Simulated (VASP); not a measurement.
# LiF (Cmc2_1) in VASP: notebook

LiF is run at these levels: LDA; tasks: single point, relaxation of the atoms.

Program: VASP 6.6.1. These are calculated values, not measurements. Logs are shortened: lines on timing, memory, paths and dates and some standing lists are left out, and cuts for length are marked.

## 1. The cell of the first run

The structure is orthorhombic, space group Cmc2_1 (No. 36). The conventional cell has a = 3.044 Å, b = 5.246 Å, c = 4.649 Å, α = 90.00°, β = 90.00°, γ = 90.00°. Li (site symmetry m) has 4 F at 1.82 to 1.83 Å within 2.4 Å. F (site symmetry m) has 4 Li at 1.82 to 1.83 Å within 2.4 Å.

## 2. Single point, LDA (strain xx of +0.005, then relaxed in part)

INCAR reads:

```
SYSTEM = LiF
PREC = Accurate
ENCUT = 520
EDIFF = 1E-6
ISMEAR = 0
SIGMA = 0.01
LREAL = .FALSE.
LASPH = .TRUE.
NELM = 80
ALGO = Normal
ISIF = 2
LWAVE = .FALSE.
LCHARG = .TRUE.
LELF = .TRUE.
LVHAR = .TRUE.
NBANDS = 18
```

KPOINTS reads:

```
Automatic mesh
0
G
  6 6 4
  0 0 0
```

POSCAR reads:

```
LiF
1.0
    3.0440712724     -0.0000000003      0.0000000000
   -1.5220356360      2.6231274159      0.0000000000
    0.0000000000      0.0000000000      4.6489564860
Li F
2 2
Direct
    0.3330978640      0.6661957279      0.3845428598
    0.6669021360      0.3338042721      0.8845428598
    0.3328183133      0.6656366266      0.9904551402
    0.6671816867      0.3343633734      0.4904551402
```

Potentials or basis: VASP PAW LDA potentials, release 64 (Li_sv, F).

Started as:

```sh
$ cat potpaw_LDA.64/Li_sv/POTCAR potpaw_LDA.64/F/POTCAR > POTCAR
$ mpirun -np 1 vasp_std > vasp.out
```

OUTCAR:

```text
SYSTEM = LiF
   PREC = Accurate
   ENCUT = 520
   EDIFF = 1E-6
   ISMEAR = 0
   LREAL = .FALSE.
   LASPH = .TRUE.
   NELM = 80
   ISIF = 2

 ion  position               nearest neighbor table
   1  0.333  0.666  0.385-   4 1.82   4 1.82   4 1.82   3 1.83
   2  0.667  0.334  0.885-   3 1.82   3 1.82   3 1.82   4 1.83
   3  0.333  0.666  0.990-   2 1.82   2 1.82   2 1.82   1 1.83
   4  0.667  0.334  0.490-   1 1.82   1 1.82   1 1.82   2 1.83

  Warning from LATTYP: Monoclinic adjustment (A1->A3, A2->A1, A3->A2)!
  LATTYP: Found a base centered orthorhombic cell.
 ALAT       =     3.0440712724
 B/A-ratio  =     1.7234336394
 C/A-ratio  =     1.5272167009

  Lattice vectors:

 A1 = (   1.5220356360,  -2.6231274159,   0.0000000000)
 A2 = (   1.5220356364,   2.6231274156,   0.0000000000)
 A3 = (   0.0000000000,   0.0000000000,   4.6489564860)

Analysis of symmetry for initial positions (statically):
=====================================================================
 Subroutine PRICEL returns:
 Original cell was already a primitive cell.

 Routine SETGRP: Setting up the symmetry group for a
 base centered orthorhombic supercell.

 Subroutine GETGRP returns: Found  4 space group operations
 (whereof  2 operations were pure point group operations)
 out of a pool of  8 trial point group operations.

The static configuration has the point symmetry C_1h.
 The point group associated with its full space group is C_2v.

Analysis of symmetry for dynamics (positions and initial velocities):
=====================================================================
 Subroutine PRICEL returns:
 Original cell was already a primitive cell.

 Routine SETGRP: Setting up the symmetry group for a
 base centered orthorhombic supercell.

 Subroutine GETGRP returns: Found  4 space group operations
 (whereof  2 operations were pure point group operations)
 out of a pool of  8 trial point group operations.

The dynamic configuration has the point symmetry C_1h.
 The point group associated with its full space group is C_2v.

 Subroutine INISYM returns: Found  4 space group operations
 (whereof  2 operations are pure point group operations),
 and found     1 'primitive' translations

----------------------------------------------------------------------------------------

                                     Primitive cell

  volume of cell :      37.1219

  direct lattice vectors                    reciprocal lattice vectors
     3.044071272 -0.000000000  0.000000000     0.328507420  0.190612167  0.000000000
    -1.522035636  2.623127416  0.000000000     0.000000000  0.381224333  0.000000000
     0.000000000  0.000000000  4.648956486     0.000000000  0.000000000  0.215102035

  length of vectors
     3.044071272  3.032719888  4.648956486     0.379802742  0.381224333  0.215102035

  position of ions in fractional coordinates (direct lattice)
     0.333097864  0.666195728  0.384542860
     0.666902136  0.333804272  0.884542860
     0.332818313  0.665636627  0.990455140
     0.667181687  0.334363373  0.490455140

  ion indices of the primitive-cell ions
   primitive index   ion index
                 1           1
                 2           2
                 3           3
                 4           4

----------------------------------------------------------------------------------------

 KPOINTS: Automatic mesh

Automatic generation of k-mesh.
 Grid dimensions read from file:
 generate k-points for:    6    6    4

 Generating k-lattice:

  Cartesian coordinates                     Fractional coordinates (reciprocal lattice)
     0.054751237  0.031768694  0.000000000     0.166666667  0.000000000  0.000000000
     0.000000000  0.063537389  0.000000000     0.000000000  0.166666667  0.000000000
     0.000000000  0.000000000  0.053775509     0.000000000  0.000000000  0.250000000

  Length of vectors
     0.063300457  0.063537389  0.053775509

  Shift w.r.t. Gamma in fractional coordinates (k-lattice)
     0.000000000  0.000000000  0.000000000

 Subroutine IBZKPT returns following result:
 ===========================================

 Found     39 irreducible k-points:

 Following reciprocal coordinates:
            Coordinates               Weight
  0.000000  0.000000  0.000000      1.000000
  0.166667 -0.000000  0.000000      4.000000
  0.333333  0.000000  0.000000      4.000000
  0.500000 -0.000000  0.000000      2.000000
  0.000000  0.166667  0.000000      2.000000
  0.166667  0.166667  0.000000      4.000000
[... 16 lines left out ...]
 -0.000000  0.333333  0.250000      4.000000
  0.166667  0.333333  0.250000      8.000000
 [... further k-points ...]
   k-points           NKPTS =     39   k-points in BZ     NKDIM =     39   number of bands    NBANDS=     18
   number of dos      NEDOS =    301   number of ions     NIONS =      4
   total plane-waves  NPLWV =  20736
   dimension x,y,z NGX =    24 NGY =   24 NGZ =   36
   dimension x,y,z NGXF=    48 NGYF=   48 NGZF=   72
   ions per type =               2   2
   NGX,Y,Z   is equivalent  to a cutoff of  13.11, 13.16, 12.87 a.u.
   NGXF,Y,Z  is equivalent  to a cutoff of  26.21, 26.31, 25.75 a.u.
 SYSTEM =  LiF
   PREC   = accura    normal or accurate (medium, high low for compatibility)
   ISTART =      0    job   : 0-new  1-cont  2-samecut
   ICHARG =      2    charge: 1-file 2-atom 10-const
   ISPIN  =      1    spin polarized calculation?
   LNONCOLLINEAR =      F non collinear calculations
   LSORBIT =      F    spin-orbit coupling
   LASPH  =      T    aspherical Exc in radial PAW
   ENCUT  =  520.0 eV  38.22 Ry    6.18 a.u.   5.66  5.64  8.64*2*pi/ulx,y,z
   NELM   =     80;   NELMIN=  2; NELMDL= -5     # of ELM steps
   EDIFF  = 0.1E-05   stopping-criterion for ELM
   LREAL  =      F    real-space projection
   EDIFFG = 0.1E-04   stopping-criterion for IOM
   NSW    =      0    number of steps for IOM
   IBRION =     -1    ionic relax: 0-MD 1-quasi-New 2-CG
   NFREE  =      0    steps in history (QN), initial steepest desc. (CG)
   ISIF   =      2    stress and relaxation
   ISYM   =      2    0-nonsym 1-usesym 2-fastsym
   POTIM  = 0.5000    time-step for ionic-motion
   TEBEG  =    0.0;   TEEND  =   0.0 temperature during run
   PSTRESS=    0.0 pullay stress
   NELECT =      20.0000    total number of electrons
   NUPDOWN=      -1.0000    fix difference up-down
   EMIN   =  10.00;   EMAX   =-10.00  energy-range for DOS
   EFERMI =   0.00;   METHOD = LEGACY
   ISMEAR =     0;   SIGMA  =   0.01  broadening in eV -4-tet -1-fermi 0-gaus
   EFERMI_NEDOS =   21; number of points for ismear=-14 and -15
   IALGO  =     38    algorithm
   IMIX   =      4    mixing-type and parameters
     AMIX     =   0.40;   BMIX     =  1.00
     AMIX_MAG =   1.60;   BMIX_MAG =  1.00
  volume/ion in A,a.u.               =       9.28        62.63
  Fermi-wavevector in a.u.,A,eV,Ry     =   1.332115  2.517332 24.143938  1.774529
  Thomas-Fermi vector in A             =   2.461074
   LORBIT       =      0    0 simple, 1 ext, 2 COOP (PROOUT), +10 PAW based schemes
   GGA     = CA    functional components
   LHFCALC =     F    Hartree Fock is set to
   AEXX    =    0.0000 exact exchange contribution
   IVDW    =     0    specifies the selected vdW correction
   LEPSILON=     F    determine dielectric tensor
   LRPA    =     F    only Hartree local field effects (RPA)
 non-spin polarized calculation
 Gauss-broadening in eV      SIGMA  =   0.01
  energy-cutoff  :      520.00
  volume of cell :       37.12
 maximum number of plane-waves:      1019
 NGX is ok and might be reduce to    24
   NGX = 11   NGY = 11   NGZ = 17

 number of electron      19.9999998 magnetization

 Free energy of the ion-electron system (eV)
  ---------------------------------------------------
  ext. energy  EPLUGINS =         0.00000000
  ---------------------------------------------------
  free energy    TOTEN  =       -20.81003849 eV

  energy without entropy =      -20.81003849  energy(sigma->0) =      -20.81003849

 E-fermi :  -2.1854     XC(G=0):  -9.8593

 val. band max:       -2.3756998846   @ k =   0.0000   0.0000   0.0000
 cond. band min:       5.4202560524   @ k =   0.0000   0.0000   0.0000
 fundamental gap:      7.7959559369
 Fermi energy:        -2.1853688504

 k-point     1 :       0.0000    0.0000    0.0000
  band No.  band energies     occupation
      1     -41.5897      2.00000
      2     -41.5215      2.00000
      3     -21.5712      2.00000
      4     -21.2606      2.00000
      5      -4.9197      2.00000
      6      -3.0340      2.00000
[... 10 lines left out ...]
     17      17.1925      0.00000
     18      18.5127      0.00000

 k-point     2 :       0.1667   -0.0000    0.0000
  band No.  band energies     occupation
      1     -41.5772      2.00000
      2     -41.5172      2.00000
      3     -21.5349      2.00000
      4     -21.2610      2.00000
      5      -4.7685      2.00000
      6      -3.3329      2.00000
[... 10 lines left out ...]
     17      17.6345      0.00000
     18      17.7651      0.00000

 k-point     3 :       0.3333    0.0000    0.0000
  band No.  band energies     occupation
      1     -41.5498      2.00000
      2     -41.5109      2.00000
      3     -21.4473      2.00000
      4     -21.2723      2.00000
      5      -4.5531      2.00000
      6      -3.8692      2.00000
[... 10 lines left out ...]
     17      17.2810      0.00000
     18      18.4173      0.00000

 k-point     4 :       0.5000   -0.0000    0.0000
  band No.  band energies     occupation
      1     -41.5331      2.00000
      2     -41.5109      2.00000
      3     -21.3841      2.00000
      4     -21.2965      2.00000
      5      -4.7130      2.00000
      6      -3.7790      2.00000
[... 375 lines left out ...]
      4     -21.3008      2.00000
      5      -4.3521      2.00000
      6      -3.9224      2.00000
[... 10 lines left out ...]
     17      17.8191      0.00000
     18      18.0785      0.00000

 k-point    23 :      -0.0000    0.3333    0.2500
  band No.  band energies     occupation
      1     -41.5437      2.00000
      2     -41.5162      2.00000
      3     -21.4220      2.00000
      4     -21.2981      2.00000
      5      -4.4571      2.00000
      6      -3.8908      2.00000
[... 10 lines left out ...]
     17      16.9762      0.00000
     18      18.3239      0.00000

 k-point    24 :       0.1667    0.3333    0.2500
  band No.  band energies     occupation
      1     -41.5294      2.00000
      2     -41.5137      2.00000
      3     -21.3737      2.00000
      4     -21.3046      2.00000
      5      -4.5522      2.00000
      6      -4.0810      2.00000
[... 10 lines left out ...]
     17      17.3561      0.00000
     18      18.8138      0.00000

 [... further k-points ...]

------------------------ aborting loop because EDIFF is reached ----------------------------------------

  FORCE on cell =-STRESS in cart. coord.  units (eV):
  Direction    XX          YY          ZZ          XY          YZ          ZX
  --------------------------------------------------------------------------------------
  -------------------------------------------------------------------------------------
  Total       -0.1163646     -0.0725291     -0.0725115      0.0000000      0.0000000      0.0000000
  in kB       -5.0222904     -3.1303536     -3.1295921      0.0000000      0.0000000      0.0000000
  external PRESSURE =      -3.7607454 kB  Pullay stress =       0.0000000 kB

 VOLUME and BASIS-vectors are now :
 -----------------------------------------------------------------------------
  energy-cutoff  :      520.00
  volume of cell :       37.12
      direct lattice vectors                 reciprocal lattice vectors
     3.044071272 -0.000000000  0.000000000     0.328507420  0.190612167  0.000000000
    -1.522035636  2.623127416  0.000000000     0.000000000  0.381224333  0.000000000
     0.000000000  0.000000000  4.648956486     0.000000000  0.000000000  0.215102035

 POSITION                                       TOTAL-FORCE (eV/Angst)
 -----------------------------------------------------------------------------------
      0.00000      1.74752      1.78772        -0.000000     -0.000738      0.002901
      1.52204      0.87561      4.11220         0.000000      0.000738      0.002901
      0.00000      1.74605      4.60458        -0.000000     -0.000012     -0.002901
      1.52204      0.87708      2.28010         0.000000      0.000012     -0.002901
 -----------------------------------------------------------------------------------
    total drift:                               -0.000001     -0.000001     -0.001847

  FREE ENERGIE OF THE ION-ELECTRON SYSTEM (eV)
  ---------------------------------------------------
  free  energy   TOTEN  =       -20.8100384922 eV

  energy  without entropy=      -20.8100384922  energy(sigma->0) =      -20.81003849
```

Run time: 14 s. Hardware: 1 thread of AMD EPYC 7R13 (Zen 3), shared host; peak memory 0.11 GiB.

Results:

```yaml
Free_energy: -20.8100 eV
Band_gap_on_the_k_mesh: 7.80 eV, direct
```

Forces on the atoms (eV/Å):
```
Li   0.000 -0.001  0.003
Li   0.000  0.001  0.003
F    0.000  0.000 -0.003
F    0.000  0.000 -0.003
```

Levels at points of the mesh, in eV from the valence-band top:
```csv
k point,band 7,band 8,band 9,band 10,band 11,band 12,band 13,band 14
"(0.00, 0.00, 0.00)",-0.64,-0.26,-0.24,0.00,7.80,12.23,15.68,18.29
"(0.50, 0.00, 0.00)",-1.25,-1.23,-0.65,-0.49,11.09,12.22,15.00,15.09
"(0.00, 0.50, 0.00)",-1.27,-1.23,-0.64,-0.51,11.10,12.22,15.01,15.11
"(0.00, 0.00, 0.50)",-0.46,-0.46,-0.44,-0.44,9.57,9.57,17.90,17.90
"(0.50, 0.00, 0.50)",-0.88,-0.88,-0.65,-0.65,11.03,11.03,14.98,14.98
"(0.00, 0.50, 0.50)",-0.90,-0.90,-0.65,-0.65,11.04,11.04,15.00,15.00
```

Caveat: the cell differs from its parent crystal (strain xx of +0.005, then relaxed in part); the cutoff is under 1.25 times the usual one of these potentials, so pressure, stress and relaxed cells hold a basis-set (Pulay) error. A k mesh can miss the band edges.

(Part 1 of 2 ends here.)
